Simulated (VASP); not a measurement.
## A VASP study of MgGaPSe (PBEsol + D3(BJ)): structure first, properties next

Wanted: the relaxed cell of MgGaPSe and its properties. The steps: rough relaxation of the start cell, relaxing cell and atoms (PBEsol + D3(BJ)), single point with fields (PBEsol + D3(BJ)), band structure (PBEsol + D3(BJ)), total and projected DOS (PBEsol + D3(BJ)), elastic tensor by finite strains (PBEsol + D3(BJ)), vibrations at Γ (PBEsol + D3(BJ)), response to an electric field (PBEsol + D3(BJ)) and field gradients at the nuclei (PBEsol + D3(BJ)). The cell is invented: it takes the structure of a Materials Project entry for ZnGaPS (space group 160 there), with some of its atoms replaced by other elements, volume scaled by an estimate. It may not be a known or stable phase. The atoms of the start are displaced at random from the sites of a R3m cell.

Program: VASP 6.6.1. Level of theory: PBEsol with D3(BJ); plane waves and PAW (Se, Ga_d, P, Mg); invented cell. Results are calculated unless marked as measured.

Most raw output is cut from this account.

## (1) The structure

Before any relaxation, the start is as follows. Symmetry: P1, No. 1, triclinic system. The conventional cell has a = 3.932 Å, b = 3.932 Å, c = 6.815 Å, α = 73.23°, β = 73.23°, γ = 60.00°. Nearest to Se lie 3 Mg at 2.40 to 2.43 Å and 1 Ga at 2.43 Å. Ga has 3 P at 2.38 to 2.40 Å and 1 Se at 2.43 Å nearest. P has 3 Ga at 2.38 to 2.40 Å and 1 Mg at 2.42 Å nearest. Nearest to Mg lie 3 Se at 2.40 to 2.43 Å and 1 P at 2.42 Å. It derives from ZnGaPS. it takes the structure of a Materials Project entry for ZnGaPS (space group 160 there), with some of its atoms replaced by other elements, volume scaled by an estimate. Farther neighbours and most contacts between anions are not listed.

## (2) Rough relaxation of the start cell

The start is only an estimate, so a cheap relaxation brings it near a minimum before any careful run. PBEsol restores the gradient expansion of exchange and is tuned for the cells of solids. A dispersion term adds the long-range attraction that semilocal functionals lack. D3 with Becke-Johnson damping keeps a finite attraction at short range.

File INCAR:

```
SYSTEM = MgGaPSe
PREC = Normal
ENCUT = 400
EDIFF = 1E-05
NELM = 60
ISMEAR = -1
SIGMA = 0.05
LREAL = .FALSE.
ALGO = Fast
GGA = PS
IVDW = 12
NBANDS = 19
LORBIT = 11
LWAVE = .FALSE.
LCHARG = .FALSE.
KPAR = 2
IBRION = 2
NSW = 40
ISIF = 3
EDIFFG = -0.04
```

File POSCAR:

```
MgGaPSe
1.0
    1.9659470000      1.1350400000      6.4256290000
   -1.9659470000      1.1350400000      6.4256290000
    0.0000000000     -2.2700800000      6.4256290000
Se Ga P Mg
1 1 1 1
Direct
    0.3765770000      0.3732780000      0.3751770000
    0.5006740000      0.5008170000      0.5012570000
    0.8764700000      0.8697180000      0.8723560000
    1.0039900000      0.9978940000      0.9926780000
```

File KPOINTS:

```
Automatic mesh
0
Gamma
5 5 5
0 0 0
```

The projector-augmented-wave data sets are Se, Ga_d, P and Mg (PBE family, release 64).

Run with:

```console
mpirun -np 2 vasp_std
```

Elapsed: 7.6 min, on 2 MPI ranks of AMD EPYC 7R43, shared host; peak memory 0.5 GiB; 15 min of CPU time.

The gap is read on the k-mesh alone, so it is an upper bound where the band edges lie off the mesh. This relaxation is a rough one on cheap settings, only to bring the start near its minimum. The PAW data sets were made with PBE, which is usual practice but a small mismatch for other functionals.

Relaxation path:

```csv
step,energy less that of the first step (eV),largest force (eV/Å),pressure (GPa),volume (Å³)
1,0.0000,0.8596,3.00,86.03
2,-0.0873,0.5007,-1.07,91.13
3,-0.0873,0.4962,-1.11,91.06
4,-0.1154,0.2899,-0.60,90.12
5,-0.1245,0.2442,-0.02,89.24
6,-0.1289,0.0823,0.16,89.08
7,-0.1292,0.0635,0.10,89.04
8,-0.1306,0.0323,-0.10,89.22
```

```csv
cell as run,before,after,change
a (Å),6.815,7.056,+3.5 %
b (Å),6.815,7.057,+3.5 %
c (Å),6.815,7.055,+3.5 %
α (°),33.53,32.31,-3.7 %
β (°),33.53,32.31,-3.6 %
γ (°),33.53,32.31,-3.6 %
volume (Å³/atom),21.51,22.30,+3.7 %
```

The atoms that moved most (Å, as changes of fractional coordinates times the final cell):

```csv
atom,dx,dy,dz,length
Se1,0.002,0.008,0.101,0.102
Mg4,-0.003,-0.009,-0.076,0.076
P3,-0.006,-0.001,-0.061,0.061
Ga2,0.007,0.002,0.035,0.036
```

The relaxed structure:

```xyz
4
Lattice="1.9628 1.1344 6.6817 -1.9643 1.1340 6.6822 -0.0011 -2.2658 6.6814" Properties=species:S:1:pos:R:3 pbc="T T T"
Se    0.0074    0.0088    7.6185
Ga    0.0051    0.0021   10.0760
P     0.0048    0.0028   17.4359
Mg    0.0068    0.0120   19.9332
```

This step gave:

* electrons: 26
* bands: 19
* irreducible k-points: 63
* symmetry operations: 1
* free energy (TOTEN): -18.55 eV
* Fermi energy: 3.614 eV
* pressure: -0.1014 GPa
* metallic: no
* valence top at k: 0, 0, 0
* conduction bottom at k: 0, 0, 0
* least direct gap at k: 0, 0, 0
* SCF cycles over all ionic steps: 54
* gap on the k-mesh: 1.524 eV
* least direct gap on the k-mesh: 1.524 eV

It ends with a largest force of 0.032 eV/Å and a pressure of -0.10 GPa.

## (3) Relaxing cell and atoms (PBEsol + D3(BJ))

Properties are meant for the cell that this level of theory prefers, so cell and atoms are relaxed first (ISIF = 3) until forces and stress are small; EDIFFG sets the threshold.

File INCAR:

```
SYSTEM = MgGaPSe
PREC = Accurate
ENCUT = 400
EDIFF = 1E-06
NELM = 100
ISMEAR = -1
SIGMA = 0.05
LREAL = .FALSE.
ALGO = Normal
GGA = PS
IVDW = 12
NBANDS = 19
LORBIT = 11
LWAVE = .FALSE.
LCHARG = .FALSE.
KPAR = 2
IBRION = 2
NSW = 60
ISIF = 3
EDIFFG = -0.01
```

File POSCAR:

```
MgGaPSe
1.0
    3.4000219300     -1.9635369800      0.0000000000
    3.4000219300      1.9635369800      0.0000000000
   -2.2646661300      0.0000000000      6.6817502600
Se Ga P Mg
1 1 1 1
Direct
    0.6166443130      0.6166443130      0.8598090960
    0.4950732980      0.4950732980      0.4920132840
    0.1279492670      0.1279492670      0.3905250770
    0.0020559700      0.0020559700      0.0167665430
```

File KPOINTS:

```
Automatic mesh
0
Gamma
7 7 4
0 0 0
```

The cell reached was symmetrised within 0.01 Å before this step, which raises the operations from 1 to 2, which the run then keeps.

Run with:

```console
mpirun -np 2 vasp_std
```

Elapsed: 3.1 min, on 2 MPI ranks; peak memory 0.45 GiB; 6.2 min of CPU time.

The run keeps the 2 symmetry operations of its start, so it cannot find a distortion of lower symmetry.

The steps of the relaxation:

```csv
step,energy less that of the first step (eV),largest force (eV/Å),pressure (GPa),volume (Å³)
1,0.0000,0.0478,-0.09,89.22
2,-0.0002,0.0277,0.06,89.05
3,-0.0002,0.0214,0.14,88.99
4,-0.0003,0.0165,0.02,89.07
5,-0.0003,0.0171,0.02,89.07
6,-0.0003,0.0179,0.03,89.09
7,-0.0003,0.0066,-0.01,89.13
```

```csv
cell as run,before,after,change
a (Å),3.926,3.921,-0.1 %
b (Å),3.926,3.921,-0.1 %
c (Å),7.055,7.065,+0.1 %
α (°),106.14,106.09,-0.0 %
β (°),106.14,106.09,-0.0 %
γ (°),60.01,60.00,-0.0 %
volume (Å³/atom),22.30,22.28,-0.1 %
```

Final coordinates:

```xyz
4
Lattice="3.3958 -1.9606 0.0003 3.3958 1.9606 0.0003 -2.2613 0.0000 6.6937" Properties=species:S:1:pos:R:3 pbc="T T T"
Se    2.2435    0.0000    5.7520
Ga    2.2493    0.0000    3.2993
P    -0.0144    0.0000    2.6121
Mg   -0.0231    0.0000    0.1123
```

Numbers from this step:

| Item | Value |
| --- | --- |
| irreducible k-points | 60 |
| symmetry operations | 2 |
| free energy (TOTEN) | -18.58 eV |
| Fermi energy | 3.636 eV |
| pressure | -0.005659 GPa |
| SCF cycles over all ionic steps | 40 |
| gap on the k-mesh | 1.540 eV |
| least direct gap on the k-mesh | 1.540 eV |

It ends with a largest force of 0.007 eV/Å and a pressure of -0.01 GPa.

## (4) Single point with fields (PBEsol + D3(BJ))

The relaxed cell gets a fresh self-consistent run, on a basis set for its own volume, to fix the density and to check the remaining stress.

Changes to INCAR since step 3:

```diff
@@ -14,7 +14,5 @@
 LWAVE = .FALSE.
-LCHARG = .FALSE.
-KPAR = 2
-IBRION = 2
-NSW = 60
-ISIF = 3
-EDIFFG = -0.01
+LCHARG = .TRUE.
+ISIF = 2
+LELF = .TRUE.
+LVHAR = .TRUE.
```

File POSCAR:

```
MgGaPSe
1.0
    3.3957904926     -1.9605671365      0.0002746655
    3.3957904926      1.9605671365      0.0002746655
   -2.2613127420      0.0000000000      6.6937267810
Se Ga P Mg
1 1 1 1
Direct
    0.6164393817      0.6164393817      0.8592685506
    0.4952956285      0.4952956285      0.4928603086
    0.1278096726      0.1278096726      0.3902155306
    0.0021781652      0.0021781652      0.0167696102
```

KPOINTS is that of step 3.

Run with:

```console
mpirun -np 2 vasp_std
```

The job ended after 60 s (2 MPI ranks; peak memory 0.36 GiB).

This step gave:

| Item | Value |
| --- | --- |
| SCF cycles | 13 |
| bands | 20 |
| pressure | -0.02904 GPa |

Valence electrons inside each PAW sphere by angular momentum. Sphere charges, by row:

```csv
atom,s (e),p (e),d (e),tot (e)
Se1,1.436,2.521,0.018,3.975
Ga2,0.862,0.792,10.01,11.67
P3,1.017,1.512,0,2.529
Mg4,0.185,0.164,0.038,0.386
```

Valence density in the ac plane at fractional y = 0.002, with atoms of Mg within 0.2 Å of it. It is the smooth field of the valence electrons, not physical close to the nuclei.

Values in e/Å³, 24 rows by 14 columns, each cell a mean:
```
0.04 0.05 0.09 0.13 0.16 0.18 0.20 0.20 0.18 0.16 0.13 0.09 0.05 0.04
0.05 0.07 0.11 0.15 0.19 0.22 0.23 0.22 0.20 0.17 0.13 0.09 0.06 0.05
0.07 0.09 0.12 0.15 0.19 0.22 0.23 0.21 0.18 0.15 0.11 0.09 0.07 0.06
0.07 0.08 0.10 0.13 0.16 0.19 0.19 0.17 0.14 0.11 0.09 0.07 0.06 0.06
0.05 0.06 0.08 0.10 0.12 0.13 0.13 0.11 0.09 0.07 0.06 0.05 0.05 0.05
0.04 0.05 0.06 0.07 0.08 0.09 0.08 0.07 0.06 0.05 0.04 0.04 0.04 0.04
0.03 0.03 0.04 0.05 0.05 0.06 0.05 0.04 0.04 0.03 0.03 0.03 0.03 0.03
0.03 0.03 0.04 0.05 0.05 0.05 0.05 0.04 0.03 0.03 0.02 0.02 0.02 0.02
0.03 0.04 0.06 0.07 0.07 0.07 0.06 0.05 0.04 0.03 0.02 0.02 0.02 0.03
0.05 0.07 0.10 0.12 0.13 0.12 0.10 0.07 0.05 0.04 0.03 0.03 0.03 0.04
0.11 0.16 0.23 0.27 0.28 0.23 0.18 0.11 0.07 0.05 0.04 0.04 0.05 0.07
0.19 0.29 0.41 0.48 0.47 0.37 0.26 0.15 0.10 0.06 0.05 0.05 0.07 0.11
0.34 0.52 0.68 0.73 0.69 0.53 0.35 0.19 0.11 0.07 0.06 0.07 0.11 0.18
0.47 0.64 0.69 0.70 0.70 0.57 0.37 0.19 0.11 0.07 0.07 0.09 0.15 0.25
0.56 0.62 0.53 0.55 0.63 0.52 0.33 0.16 0.10 0.07 0.07 0.10 0.18 0.32
0.58 0.65 0.62 0.63 0.62 0.43 0.25 0.12 0.07 0.06 0.06 0.10 0.20 0.35
0.56 0.71 0.75 0.67 0.50 0.29 0.16 0.08 0.05 0.04 0.06 0.10 0.19 0.33
0.47 0.59 0.60 0.50 0.34 0.19 0.11 0.05 0.04 0.04 0.05 0.09 0.17 0.29
0.32 0.38 0.36 0.28 0.19 0.11 0.06 0.04 0.03 0.03 0.05 0.08 0.14 0.22
0.22 0.24 0.22 0.17 0.12 0.07 0.05 0.03 0.03 0.03 0.05 0.07 0.12 0.17
0.12 0.12 0.11 0.10 0.08 0.06 0.05 0.04 0.04 0.04 0.05 0.07 0.09 0.10
0.06 0.06 0.06 0.06 0.07 0.06 0.06 0.05 0.05 0.06 0.06 0.06 0.06 0.06
0.03 0.03 0.04 0.06 0.08 0.09 0.09 0.09 0.09 0.09 0.08 0.07 0.05 0.04
0.03 0.03 0.05 0.09 0.11 0.13 0.14 0.14 0.13 0.12 0.11 0.08 0.04 0.03
```
Columns run along a (3.9 Å), rows up along c (7.1 Å). Atoms in or near the plane, at fractional coordinates: Mg at (0.00, 0.02).

ELF in the ac plane at fractional y = 0.002, with atoms of Mg within 0.2 Å of it. It is the smooth field of the valence electrons, not physical close to the nuclei.

Values, 24 rows by 14 columns, each cell a mean:
```
0.01 0.05 0.27 0.55 0.68 0.72 0.72 0.72 0.72 0.68 0.55 0.28 0.05 0.01
0.03 0.11 0.36 0.59 0.70 0.74 0.75 0.75 0.73 0.66 0.49 0.23 0.05 0.02
0.09 0.18 0.37 0.56 0.68 0.72 0.73 0.72 0.67 0.53 0.35 0.17 0.08 0.06
0.11 0.17 0.32 0.49 0.61 0.66 0.67 0.63 0.54 0.37 0.22 0.13 0.10 0.09
0.09 0.12 0.22 0.35 0.46 0.51 0.50 0.43 0.31 0.18 0.11 0.09 0.09 0.08
0.06 0.07 0.13 0.21 0.28 0.31 0.29 0.22 0.15 0.08 0.06 0.06 0.06 0.06
0.03 0.04 0.06 0.08 0.10 0.11 0.10 0.07 0.05 0.03 0.03 0.03 0.03 0.03
0.02 0.03 0.04 0.06 0.06 0.07 0.06 0.04 0.03 0.02 0.02 0.02 0.02 0.02
0.04 0.07 0.11 0.15 0.17 0.16 0.13 0.08 0.05 0.03 0.02 0.02 0.02 0.03
0.13 0.22 0.33 0.40 0.43 0.39 0.32 0.20 0.11 0.06 0.04 0.03 0.04 0.06
0.37 0.52 0.65 0.72 0.73 0.67 0.57 0.39 0.23 0.11 0.07 0.07 0.10 0.19
0.57 0.70 0.79 0.83 0.82 0.77 0.68 0.49 0.31 0.15 0.09 0.11 0.19 0.35
0.71 0.78 0.82 0.83 0.82 0.78 0.72 0.54 0.34 0.17 0.12 0.17 0.33 0.53
0.72 0.74 0.73 0.73 0.74 0.74 0.70 0.53 0.32 0.16 0.12 0.21 0.43 0.61
0.69 0.64 0.58 0.59 0.65 0.69 0.65 0.46 0.25 0.12 0.13 0.27 0.50 0.65
0.71 0.69 0.67 0.68 0.70 0.70 0.61 0.38 0.18 0.09 0.13 0.30 0.54 0.67
0.83 0.86 0.87 0.85 0.81 0.71 0.54 0.25 0.10 0.06 0.13 0.33 0.60 0.75
0.90 0.92 0.93 0.90 0.84 0.68 0.44 0.16 0.06 0.05 0.13 0.36 0.65 0.81
0.92 0.94 0.93 0.89 0.78 0.53 0.26 0.07 0.04 0.05 0.13 0.36 0.67 0.84
0.91 0.93 0.90 0.81 0.60 0.31 0.13 0.05 0.04 0.05 0.12 0.30 0.60 0.80
0.76 0.78 0.63 0.43 0.25 0.13 0.09 0.08 0.08 0.08 0.11 0.18 0.34 0.54
0.32 0.30 0.16 0.12 0.14 0.16 0.18 0.19 0.19 0.18 0.16 0.13 0.11 0.16
0.00 0.00 0.03 0.13 0.29 0.39 0.43 0.44 0.44 0.40 0.32 0.16 0.03 0.01
0.00 0.01 0.10 0.33 0.52 0.60 0.61 0.61 0.61 0.58 0.48 0.25 0.04 0.00
```
Columns run along a (3.9 Å), rows up along c (7.1 Å). Atoms in or near the plane, at fractional coordinates: Mg at (0.00, 0.02).

Electrostatic potential energy in the ac plane at fractional y = 0.002, with atoms of Mg within 0.2 Å of it. With pseudopotentials it is smooth inside the atoms' cores, unlike the true potential.

Ten even steps from '0' (-42 eV) to '9' (4 eV), each cell a mean:
```
44688999998644
56789999998755
78999999998877
89999999999988
99999999999999
99999999999999
99999999999999
99999999999999
99999999999999
99999999999999
99999999999999
98877899999999
86323689999999
62000589999998
40000589999998
40002789999998
63247899999998
87778999999998
88899999999999
88889999999998
66778999999987
44578999999865
33468999998754
33578999998643
```
Columns run along a (3.9 Å; values clipped at the 3rd and 97th percentile), rows up along c (7.1 Å). Atoms in or near the plane, at fractional coordinates: Mg at (0.00, 0.02).

In this run the pressure is -0.03 GPa, small enough to go on.

## (5) Band structure (PBEsol + D3(BJ))

Levels along the symmetry lines show where the bands peak and cross; KPOINTS_OPT computes them in the converged potential.

File INCAR:

```
SYSTEM = MgGaPSe
PREC = Accurate
ENCUT = 400
EDIFF = 1E-06
NELM = 100
ISMEAR = -1
SIGMA = 0.05
LREAL = .FALSE.
ALGO = Normal
GGA = PS
IVDW = 12
NBANDS = 27
LORBIT = 11
LWAVE = .FALSE.
LCHARG = .FALSE.
KPAR = 2
```

POSCAR is that of step 4.

KPOINTS is that of step 4.

File KPOINTS_OPT:

```
Line mode
16
Line-mode
Reciprocal
  0.00000000   0.00000000   0.00000000 GAMMA
 -0.50000000  -0.50000000   0.00000000 Y

 -0.50000000  -0.50000000   0.00000000 Y
 -0.52863322  -0.52863322   0.18618426 F

 -0.52863322  -0.52863322   0.18618426 F
 -0.50000000  -0.50000000   0.50000000 L

 -0.50000000  -0.50000000   0.50000000 L
 -0.68571608  -0.31428392   0.50000000 I

 -0.31428392   0.31428392   0.50000000 I1
  0.00000000   0.00000000   0.50000000 Z

  0.00000000   0.00000000   0.50000000 Z
 -0.47136678  -0.47136678   0.81381574 F1

 -0.50000000  -0.50000000   0.00000000 Y
 -0.65716060  -0.34283940   0.00000000 X1

 -0.34283940   0.34283940   0.00000000 X
  0.00000000   0.00000000   0.00000000 GAMMA

  0.00000000   0.00000000   0.00000000 GAMMA
 -0.50000000   0.00000000   0.00000000 N

 -0.50000000   0.00000000   0.50000000 M
  0.00000000   0.00000000   0.00000000 GAMMA
```

Run with:

```console
mpirun -np 2 vasp_std
```

The job ended after 3.1 min (2 MPI ranks; peak memory 0.54 GiB).

Within 0.02 Å the cell has space group R3m; at a tight tolerance a small distortion makes it Cm. Spin-orbit coupling is off here; it would split degenerate levels, and it lifts a valence top of Se p states by about 0.1 eV.

This step gave:

```yaml
bands: 27
fermi_energy: 3.635 eV
pressure: -0.02158 GPa
least_gap_on_mesh_and_path: 1.540 eV
least_direct_gap_on_mesh_and_path: 1.540 eV
```

The electronic bands at the labelled points (eV, zero at the valence-band top; v1 is the highest filled band, c1 the lowest empty one):

```csv
point,v4,v3,v2,v1,c1,c2,c3,c4
Γ,-0.81,-0.20,0.00,0.00,1.54,3.14,4.65,4.65
0.47 of the way,-2.32,-1.41,-0.49,-0.48,2.51,3.85,5.50,5.78
Y,-2.39,-2.00,-0.86,-0.66,1.72,2.16,4.24,5.42
0.47 of the way,-2.41,-1.99,-0.88,-0.75,1.80,2.21,4.31,5.35
F,-2.50,-1.95,-1.02,-0.93,2.03,2.41,4.56,5.15
0.47 of the way,-2.82,-1.86,-1.46,-1.08,2.40,3.14,4.63,5.43
L,-2.99,-1.79,-1.73,-1.19,2.56,3.90,4.59,5.78
0.47 of the way,-3.14,-2.38,-2.18,-1.27,3.83,4.31,4.98,5.13
I,-3.11,-2.79,-2.20,-1.02,2.71,4.03,5.61,6.32
jump to I1,-3.11,-2.79,-2.20,-1.02,2.71,4.03,5.61,6.32
0.53 of the way,-2.30,-1.73,-1.22,-0.93,3.32,4.05,4.85,5.42
Z,-0.75,-0.75,-0.11,-0.11,2.09,4.37,4.89,4.89
0.47 of the way,-2.20,-1.39,-1.32,-0.50,2.87,3.94,5.39,5.81
F1,-2.50,-1.95,-1.02,-0.93,2.03,2.41,4.56,5.15
jump to Y,-2.39,-2.00,-0.86,-0.66,1.72,2.16,4.24,5.42
0.53 of the way,-2.82,-2.29,-1.77,-0.80,2.16,3.55,4.86,5.07
X1,-3.20,-2.73,-2.26,-1.04,2.77,4.45,5.02,6.26
jump to X,-3.20,-2.73,-2.26,-1.04,2.77,4.45,5.02,6.26
0.53 of the way,-2.64,-1.80,-1.26,-0.36,3.56,4.56,4.89,5.10
Γ,-0.81,-0.20,0.00,0.00,1.54,3.14,4.65,4.65
0.47 of the way,-2.29,-1.28,-0.66,-0.61,2.93,4.03,4.89,5.84
N,-3.00,-1.79,-1.72,-1.19,2.56,3.90,4.59,5.78
jump to M,-2.39,-2.00,-0.86,-0.66,1.72,2.16,4.24,5.42
0.53 of the way,-2.32,-1.41,-0.49,-0.48,2.51,3.85,5.51,5.78
Γ,-0.81,-0.20,0.00,0.00,1.54,3.14,4.65,4.65
```

Of the projections kept (Se, Ga, P, Mg), the largest for each band there; the rest of the weight can lie on other orbitals:

```csv
point,v4,v3,v2,v1,c1,c2,c3,c4
Γ,Se 0.70,Se 0.46,P 0.50,P 0.50,Ga 0.51,Se 0.40,Ga 0.82,Ga 0.82
Y,Se 0.59,Se 0.37,Se 0.57,P 0.54,Ga 0.61,Ga 0.57,Mg 0.53,Ga 0.47
F,Se 0.60,Se 0.36,P 0.55,Se 0.58,Ga 0.62,Ga 0.52,Mg 0.50,Ga 0.45
L,Se 0.61,P 0.39,P 0.63,Se 0.65,Ga 0.68,Se 0.49,Ga 0.42,Ga 0.35
I,Se 0.50,Se 0.65,Se 0.62,P 0.63,Ga 0.56,Ga 0.32,P 0.50,Se 0.39
I1,Se 0.50,Se 0.65,Se 0.62,P 0.63,Ga 0.56,Ga 0.32,P 0.50,Se 0.39
```

The path finds the gap of the mesh within 0.02 eV, so the mesh comes close to both band edges.

(Continued in part 2 of 2.)

[Lines on the potential files, build, host, timing and source positions are cut from VASP's logs without a mark.]

[Logs are printed without paths, hosts, clocks, repeated set-up lines and the standing remarks that a program may print on its own settings, such as how far it seeks lower states.]

[Hosts, paths, dates, database ids (printed as entryN), source tags and the programs' standing remarks are cut or masked in the printed files.]

[A measured line is paired with the nearest computed mode of its activity, which favours agreement.]

[In band tables of VASP the shares of atoms and orbitals are scaled to a sum of 1 inside the atoms' spheres.]
